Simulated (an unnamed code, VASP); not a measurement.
# SnS2 (Berndtite-2T) in two plane-wave programs, part 2 of 2

One calculation is typed for both programs; each brings its own data sets. How far apart do they land? The cell is taken from a series of runs on this material, whose earlier steps may have relaxed, scaled, displaced or heated it; both programs get it as it stands.

VASP 6.6.1 and the unnamed code.

So far. Step 4 (Comparison): The forces differ by 2.8 meV/Å r.m.s., which is 2.5 % of the r.m.s. force of 0.112 eV/Å (both taken over all components). A gap on the mesh is an upper bound, since the band edges may lie between its points.

## Step 6: VASP: single point, PBE, pair 2

Level of this step: PBE; plane waves and PAW (Sn_d, S) (VASP).

The same cell, functional, mesh and smearing now go to VASP, with its own data sets.

INCAR

```
SYSTEM = SnS2
PREC = Accurate
ENCUT = 400
EDIFF = 1E-06
NELM = 120
ISMEAR = -1
SIGMA = 0.02
LREAL = .FALSE.
ALGO = Normal
GGA = PE
NBANDS = 48
LORBIT = 11
LWAVE = .FALSE.
LCHARG = .FALSE.
ISIF = 2
LASPH = .TRUE.
GGA_COMPAT = .FALSE.
EFERMI = MIDGAP
KPAR = 2
```

POSCAR

```
SnS2
1.0
    5.4585000000     -3.1514664444      0.0000000000
    5.4585000000      3.1514664444      0.0000000000
   -3.6390000000      0.0000000000      5.8680000000
Sn S
3 6
Direct
    1.0000000000      0.0000000000      0.0000000000
    0.3333333333      0.3333333333      0.0000000000
    0.6666666667      0.6666666667      0.0000000000
    0.2500000000      0.5833333333      0.7500000000
    0.5833333333      0.9166666667      0.7500000000
    0.9166666667      0.2500000000      0.7500000000
    0.7500000000      0.4166666667      0.2500000000
    0.0833333333      0.7500000000      0.2500000000
    0.4166666667      0.0833333333      0.2500000000
```

KPOINTS

```
Automatic mesh
0
Gamma
6 6 6
0 0 0
```

Potentials, in the order of the species: Sn_d and S (PBE family, release 64).

Started as:

```sh
mpirun -np 2 vasp_std
```

Numbers of over 12 decimals in the logs are rounded to 6 here.

Output:

```text
[banner, memory and clock lines left out]
running    2 mpi-ranks, on    1 nodes
[...]
LDA part: xc-table for (Slater+PW92), standard interpolation
 POSCAR, INCAR and KPOINTS ok, starting setup
[...]
entering main loop
       N       E                     dE             d eps       ncg     rms          rms(c)
DAV:   1     0.793817448184E+03    0.79382E+03   -0.30182E+04  4096   0.170E+03
DAV:   2     0.971902330225E+02   -0.69663E+03   -0.67215E+03  4008   0.510E+02
DAV:   3    -0.328591689331E+02   -0.13005E+03   -0.12527E+03  4568   0.186E+02
DAV:   4    -0.406314450063E+02   -0.77723E+01   -0.76935E+01  4568   0.501E+01
[...]
DAV:  12    -0.394181613416E+02   -0.28919E-04   -0.27639E-05  4568   0.317E-02    0.226E-02
DAV:  13    -0.394181693609E+02   -0.80193E-05   -0.15037E-05  4136   0.210E-02    0.544E-03
DAV:  14    -0.394181694738E+02   -0.11298E-06   -0.96387E-07  3056   0.534E-03
   1 F= -.39418169E+02 E0= -.39418169E+02  d E =-.964667E-17
```

Hardware: 2 MPI ranks of Intel Xeon 6975P-C (Granite Rapids), shared host.

From OUTCAR (step 6):

```text
  Total        5.3743942      5.3743942      4.9561462     -0.0000001      0.0000000      0.0000000
  in kB       42.6514690     42.6514690     39.3322316     -0.0000008      0.0000000      0.0000000
  external PRESSURE =      41.5450565 kB  Pullay stress =       0.0000000 kB

 POSITION                                       TOTAL-FORCE (eV/Angst)
 -----------------------------------------------------------------------------------
      0.00000      0.00000      0.00000        -0.000000     -0.000000     -0.000000
      3.63900      0.00000      0.00000        -0.000000      0.000000     -0.000000
      7.27800      0.00000      0.00000        -0.000000      0.000000     -0.000000
      1.81950      1.05049      4.40100        -0.000000      0.000000     -0.244022
      5.45850      1.05049      4.40100        -0.000000      0.000000     -0.244022
      3.63900     -2.10098      4.40100        -0.000000      0.000000     -0.244022
      5.45850     -1.05049      1.46700         0.000000      0.000000      0.244022
      3.63900      2.10098      1.46700         0.000000      0.000000      0.244022
      1.81950     -1.05049      1.46700         0.000000      0.000000      0.244022
 -----------------------------------------------------------------------------------
    total drift:                                0.000000      0.000000      0.000000

  FREE ENERGIE OF THE ION-ELECTRON SYSTEM (eV)
  ---------------------------------------------------
  free  energy   TOTEN  =       -39.4181694738 eV

  energy  without entropy=      -39.4181694738  energy(sigma->0) =      -39.41816947

[... 3 further parts left out ...]
[key lines of the parts left out:]
E-fermi :   5.5191
```

The run ends at a pressure of 4.15 GPa, with forces up to 0.24 eV/Å.

## Step 7: Comparison

What differs besides the data sets and the points named for the pairs above, as far as they apply: the data sets hold 102 valence electrons in the unnamed code (on PAW files that the input asks for by source) and 78 in VASP. Total energies have different zeros and are not compared.

Both answers:

```csv
quantity,unnamed code,VASP,difference
gap on the k mesh (eV),1.434,1.448,-0.013
```

Forces (eV/Å; atoms numbered as in POSCAR):

| atom | unnamed code x, y, z | VASP x, y, z |
| --- | --- | --- |
| Sn1 | 0.000, 0.000, 0.000 | 0.000, 0.000, 0.000 |
| Sn2 | 0.000, 0.000, 0.000 | 0.000, 0.000, 0.000 |
| Sn3 | 0.000, 0.000, 0.000 | 0.000, 0.000, 0.000 |
| S4 | 0.000, 0.000, -0.249 | 0.000, 0.000, -0.244 |
| S5 | 0.000, 0.000, -0.249 | 0.000, 0.000, -0.244 |
| S6 | 0.000, 0.000, -0.249 | 0.000, 0.000, -0.244 |
| S7 | 0.000, 0.000, 0.249 | 0.000, 0.000, 0.244 |
| S8 | 0.000, 0.000, 0.249 | 0.000, 0.000, 0.244 |
| S9 | 0.000, 0.000, 0.249 | 0.000, 0.000, 0.244 |

The forces differ by 2.6 meV/Å r.m.s., which is 2.2 % of the r.m.s. force of 0.115 eV/Å (both taken over all components). A gap on the mesh is an upper bound, since the band edges may lie between its points.

## Step 8: VASP: single point, PBE, pair 3

A single point takes one fixed geometry, so differences don't come from the geometry; what else differs is listed under the comparison. The cell compared in this pair holds 247.34 Å³, against 201.89 Å³ for the pair before.

INCAR is that of step 6.

POSCAR

```
SnS2
1.0
    5.5538671031     -3.2065266671      0.0000000000
    5.5538671030      3.2065266670      0.0000000000
   -4.3065377212      0.0000000000      6.9444252124
Sn S
3 6
Direct
    0.0000000000      0.0000000000      0.0000000000
    0.3333333333      0.3333333333      0.0000000000
    0.6666666667      0.6666666667      0.0000000000
    0.2500000000      0.5833333333      0.7500000000
    0.5833333334      0.9166666667      0.7500000000
    0.9166666667      0.2500000000      0.7500000000
    0.7500000000      0.4166666667      0.2500000000
    0.0833333333      0.7500000000      0.2500000000
    0.4166666666      0.0833333333      0.2500000000
```

KPOINTS

```
Automatic mesh
0
Gamma
4 4 4
0 0 0
```

Started as:

```sh
mpirun -np 2 vasp_std
```

Output:

```text
[... set-up lines as in an earlier step ...]
 entering main loop
       N       E                     dE             d eps       ncg     rms          rms(c)
DAV:   1     0.748463565225E+03    0.74846E+03   -0.30201E+04  3536   0.157E+03
DAV:   2     0.849361185863E+02   -0.66353E+03   -0.64320E+03  3664   0.451E+02
DAV:   3    -0.318171503727E+02   -0.11675E+03   -0.11286E+03  4184   0.175E+02
DAV:   4    -0.389854298150E+02   -0.71683E+01   -0.70395E+01  4056   0.465E+01
[...]
DAV:  12    -0.377693260127E+02   -0.29354E-05   -0.14015E-05  4808   0.190E-02    0.246E-02
DAV:  13    -0.377693313872E+02   -0.53745E-05   -0.12772E-05  3848   0.205E-02    0.156E-02
DAV:  14    -0.377693313937E+02   -0.65111E-08   -0.12948E-06  2536   0.780E-03
   1 F= -.37769331E+02 E0= -.37769331E+02  d E =-.749480E-06
```

OUTCAR, selected parts (step 8):

```text
  Total       -4.9585101     -5.1062720    -21.3912983      0.8802829     -0.0758353      2.2758591
  in kB      -32.1192315    -33.0763733   -138.5642150      5.7021182     -0.4912304     14.7420987
  external PRESSURE =     -67.9199399 kB  Pullay stress =       0.0000000 kB

 POSITION                                       TOTAL-FORCE (eV/Angst)
 -----------------------------------------------------------------------------------
      0.00000      0.00000      0.00000         0.000000      0.000000      0.000000
      3.70258     -0.00000      0.00000         0.000000     -0.000000      0.000000
      7.40516     -0.00000      0.00000         0.000000      0.000000     -0.000000
      1.39832      1.06884      5.20832        -0.215147      0.006752      2.062572
      5.10090      1.06884      5.20832        -0.215147      0.006752      2.062572
      3.24961     -2.13768      5.20832        -0.215147      0.006752      2.062572
      5.40288     -1.06884      1.73611         0.215147     -0.006752     -2.062572
      3.55159      2.13768      1.73611         0.215147     -0.006752     -2.062572
      1.70030     -1.06884      1.73611         0.215147     -0.006752     -2.062572
 -----------------------------------------------------------------------------------
    total drift:                                0.000000      0.000000      0.000000

  FREE ENERGIE OF THE ION-ELECTRON SYSTEM (eV)
  ---------------------------------------------------
  free  energy   TOTEN  =       -37.7693313937 eV

  energy  without entropy=      -37.7693306442  energy(sigma->0) =      -37.76933102

[... 3 further parts left out ...]
[key lines of the parts left out:]
E-fermi :   3.2027
```

The run ends at a pressure of -6.79 GPa, with forces up to 2.1 eV/Å.

## Step 9: unnamed code: single point, PBE, pair 3

The same cell, functional, mesh and smearing now go to the unnamed code, which takes its cutoff from its data sets.

The cell is taken from a series of runs on this material, whose earlier steps may have relaxed, scaled, displaced or heated it; both programs get it as it stands.

input.yaml

```yaml
crystal:
  lattice:
    - [5.5538671031, -3.2065266671, 0.0]
    - [5.553867103, 3.206526667, 0.0]
    - [-4.3065377212, 0.0, 6.9444252124]
  atoms:
    - { symbol: Sn, position: [0.0, 0.0, 0.0] }
    - { symbol: Sn, position: [0.3333333333, 0.3333333333, 0.0] }
    - { symbol: Sn, position: [0.6666666667, 0.6666666667, 0.0] }
    - { symbol: S, position: [0.25, 0.5833333333, 0.75] }
    - { symbol: S, position: [0.5833333334, 0.9166666667, 0.75] }
    - { symbol: S, position: [0.9166666667, 0.25, 0.75] }
    - { symbol: S, position: [0.75, 0.4166666667, 0.25] }
    - { symbol: S, position: [0.0833333333, 0.75, 0.25] }
    - { symbol: S, position: [0.4166666666, 0.0833333333, 0.25] }
kpoints:
  mp_grid: { grid: [4, 4, 4] }
scf:
  occupations: { method: fermi_dirac, width: 0.02 }
  n_extra_bands: 8
hamiltonian:
  xc: pbe
  pseudopotentials: { kind: paw, source: dft }
output:
  forces: true
  core_levels:
    shells: { Sn: ["3d"] }
    counted_from: conduction_bottom
    add_spin: false
```

Started as:

```sh
dft run input.yaml --threads 4 --pin off --max-ram 8192MiB --backend cpu --events-out ev --progress --plain --runs-dir out
```

Output:

```text
[...]
Crystal: 9 atoms, lattice volume = 247.341 Å³
Basis set: ecut = 640 eV, 9053 PW (Γ), exchange–correlation on 120×120×160 points (8 copies of the dense FFT grid, shifted against one another)
Bands: 59, of which v1, the nominal top of the filled ones, is band 51 counted from 1 (50 counted from 0)
Symmetry: 6 space group operations
[...]
k-points: 36 of 64
[...]
k-point 2: bands = [... 47 lower, 4.6079, 5.1336, 5.1639, 5.2053, 6.2567, 6.2567, 7.2288, 8.9263, ... 4 higher]
  k-point 35: bands = [... 47 lower, 4.2717, 4.6263, 4.6263, 4.6333, 5.6972, 6.9165, 6.9165, 8.6077, ... 4 higher]
[...]
the holes have no spin, as output.core_levels.add_spin types it
  atom         alike  shell      binding/eV   shift/eV difference/eV images/eV   SCF
  Sn 0             3     3d               –     +0.000       484.868         –    12
[...]
[key lines of the parts left out:]
SCF converged after 9 iterations
Free energy (F): -34589.491939 eV
Fermi energy:    5.429209 eV
```

It took 47 s on 4 threads of Arm Neoverse V2, shared host; peak memory 1.5 GiB.

## Step 10: Side by side

What differs besides the data sets and the points named for the pairs above, as far as they apply: the data sets hold 102 valence electrons in the unnamed code (on PAW files that the input asks for by source) and 78 in VASP. Total energies have different zeros and are not compared.

Compared:

```csv
quantity,unnamed code,VASP,difference
gap on the k mesh (eV),0.424,0.422,+0.001
```

Forces (eV/Å; atoms numbered as in POSCAR):

```csv
atom,"unnamed code x, y, z","VASP x, y, z"
Sn1,"0.000, 0.000, 0.000","0.000, 0.000, 0.000"
Sn2,"0.000, 0.000, 0.000","0.000, 0.000, 0.000"
Sn3,"0.000, 0.000, 0.000","0.000, 0.000, 0.000"
S4,"-0.218, 0.008, 2.056","-0.215, 0.007, 2.063"
S5,"-0.218, 0.008, 2.056","-0.215, 0.007, 2.063"
S6,"-0.218, 0.008, 2.056","-0.215, 0.007, 2.063"
S7,"0.218, -0.008, -2.056","0.215, -0.007, -2.063"
S8,"0.218, -0.008, -2.056","0.215, -0.007, -2.063"
S9,"0.218, -0.008, -2.056","0.215, -0.007, -2.063"
```

The forces differ by 3.4 meV/Å r.m.s., which is 0.3 % of the r.m.s. force of 0.978 eV/Å (both taken over all components). A gap on the mesh is an upper bound, since the band edges may lie between its points.

## Step 11: What came out

```json
{"r.m.s. force difference (single point, PBE, pair 1)": "2.8 meV/Å", "r.m.s. force difference (single point, PBE, pair 2)": "2.6 meV/Å", "r.m.s. force difference (single point, PBE, pair 3)": "0.34 % of the r.m.s. force"}
```

In words: The r.m.s. force difference is 2.8 meV/Å (single point, PBE, pair 1), within the 12 meV/Å picked in this series as the mark of a large difference. The data sets hold unlike numbers of valence electrons (34 in the unnamed code and 26 in VASP and 102 in the unnamed code and 78 in VASP), so part of the differences may come from the potentials. 3 further pairs of this series are not shown here. How closely two codes agree says nothing of how well the functional describes the real material.

[Lines on the potential files, build, host, timing and source positions are cut from VASP's logs without a mark.]

[Logs are printed without paths, hosts, clocks, repeated set-up lines and the standing remarks that a program may print on its own settings, such as how far it seeks lower states.]

[Hosts, paths, dates, database ids (printed as entryN), source tags and the programs' standing remarks are cut or masked in the printed files.]

[VASP runs that did not converge can be left out without a line of their own.]
